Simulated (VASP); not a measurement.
# MoS₂, band structure: which settings are enough?

MoS₂, sheet, 3 atoms in the cell. R2SCAN, spin-orbit coupling; PAW potentials S, Mo_sv (PBE set). VASP 6.6.1.

Wanted: band energies at the path's corners within 0.1 eV; smallest gap over path and mesh within 0.05 eV.

What the run is for: bands; Accuracy asked: screening; k points a path segment: 12; Route: KPOINTS_OPT.

Band energies at the path's corners: counted from the valence top.

POSCAR:
```
MoS2
1.0
    3.1599999999      0.0000000000      0.0000000000
    1.5800000000      2.7366402759      0.0000000000
    0.0000000000      0.0000000000     19.0811500000
S Mo
2 1
Direct
    0.0000000000      0.0000000000      0.4192619418
    0.0000000000      0.0000000000      0.5807380582
    0.6666666667      0.6666666667      0.5001611538
```

## Plane-wave cutoff (eV)

| Plane-wave cutoff (eV) | Band energies at the path's corners, largest deviation (eV) | Smallest gap over path and mesh (eV) | Time (s) |
|---|---|---|---|
| 210 | 0.02 | 1.731 | 514 |
| 260 | 0.01 | 1.736 | 909 |
| 300 | 0.00 | 1.740 | 984 |
| 340 | 0.00 | 1.741 | 1862 |
| 420 | 0.00 | 1.740 | 1935 |
| 520 (reference) | 0.00 | 1.740 | 2218 |

Chosen: 210, the loosest value from which every tighter one stays within half of the tolerance.

## All choices together

| Input | Band energies at the path's corners, largest deviation (eV) | Smallest gap over path and mesh (eV) | Time (s) |
|---|---|---|---|
| the program's defaults (naive) | 0.02 | 1.732 | 106 |
| chosen settings | 0.02 | 1.731 | 514 |
| reference settings throughout | 0.00 | 1.740 | 2218 |

The chosen settings stay within the tolerance of the reference run, but the reference itself isn't shown to be converged in: k-point mesh, k points a path segment, Electronic threshold (eV), Bands in all (NBANDS).

## The input

INCAR:
```
SYSTEM = MoS2
METAGGA  = R2SCAN         ! meta-GGA
LSORBIT  = .True.         ! spin-orbit coupling
MAGMOM   = 0 0 0 0 0 0 0 0 0 ! initial moments
LORBIT   = 11             ! projections on sites
LDIPOL   = .True.       
IDIPOL   = 3            
DIPOL    = 0.5 0.5 0.500
ISMEAR   = 0              ! smearing method
SIGMA    = 0.03           ! smearing width, eV
LWAVE    = .False.        ! write WAVECAR
LCHARG   = .False.        ! write CHGCAR
NBANDS   = 52             ! bands
PREC     = Accurate       ! precision mode
LASPH    = .True.         ! aspherical terms in the spheres
LREAL    = .False.        ! projectors in reciprocal space
ALGO     = Normal         ! electronic algorithm
EDIFF    = 1E-6           ! SCF threshold, eV
NELM     = 200            ! most SCF steps
GGA_COMPAT= .False.      
ENCUT    = 210            ! plane-wave cutoff, eV
EFERMI   = MIDGAP       
LMAXMIX  = 4              ! l up to which the mixer works
NELMDL   = -8           
LMIXTAU  = .True.       
KPAR     = 8             
```

KPOINTS:
```
Automatic mesh
0
Gamma
  7 7 1
  0 0 0
```

KPOINTS_OPT:
```
path GMKGALHA,LM,KH
12
line-mode
reciprocal
 0.0000000000  0.0000000000  0.0000000000  G
 0.5000000000  0.0000000000  0.0000000000  M

 0.5000000000  0.0000000000  0.0000000000  M
 0.3333333333 -0.3333333333  0.0000000000  K

 0.3333333333 -0.3333333333  0.0000000000  K
 0.0000000000  0.0000000000  0.0000000000  G

 0.0000000000  0.0000000000  0.0000000000  G
 0.0000000000  0.0000000000 -0.5000000000  A

 0.0000000000  0.0000000000 -0.5000000000  A
 0.5000000000  0.0000000000 -0.5000000000  L

 0.5000000000  0.0000000000 -0.5000000000  L
 0.3333333333 -0.3333333333 -0.5000000000  H

 0.3333333333 -0.3333333333 -0.5000000000  H
 0.0000000000  0.0000000000 -0.5000000000  A

 0.5000000000  0.0000000000 -0.5000000000  L
 0.5000000000  0.0000000000  0.0000000000  M

 0.3333333333 -0.3333333333  0.0000000000  K
 0.3333333333 -0.3333333333 -0.5000000000  H
```

Commands:
```
cat potpaw_PBE.64/S/POTCAR potpaw_PBE.64/Mo_sv/POTCAR > POTCAR
mpirun -np 8 vasp_ncl > vasp.out
```

The naive input happens to agree within the tolerance here, in 106 s.

Limits: r2SCAN gaps are mostly well below measured ones.

The chosen input took VASP 6.6.1 514 s on 8 cores (AMD EPYC 7R43 (Zen 3)), a shared host.

## An input that fails: fixed density asked without a density file (and a path of k points in place of the mesh)

VASP's message: ERROR: charge density could not be read from file CHGCAR for ICHARG>10.

Changes against the starting input:
```
- NELM = 200
+ NELM = 68
+ ICHARG = 11
```
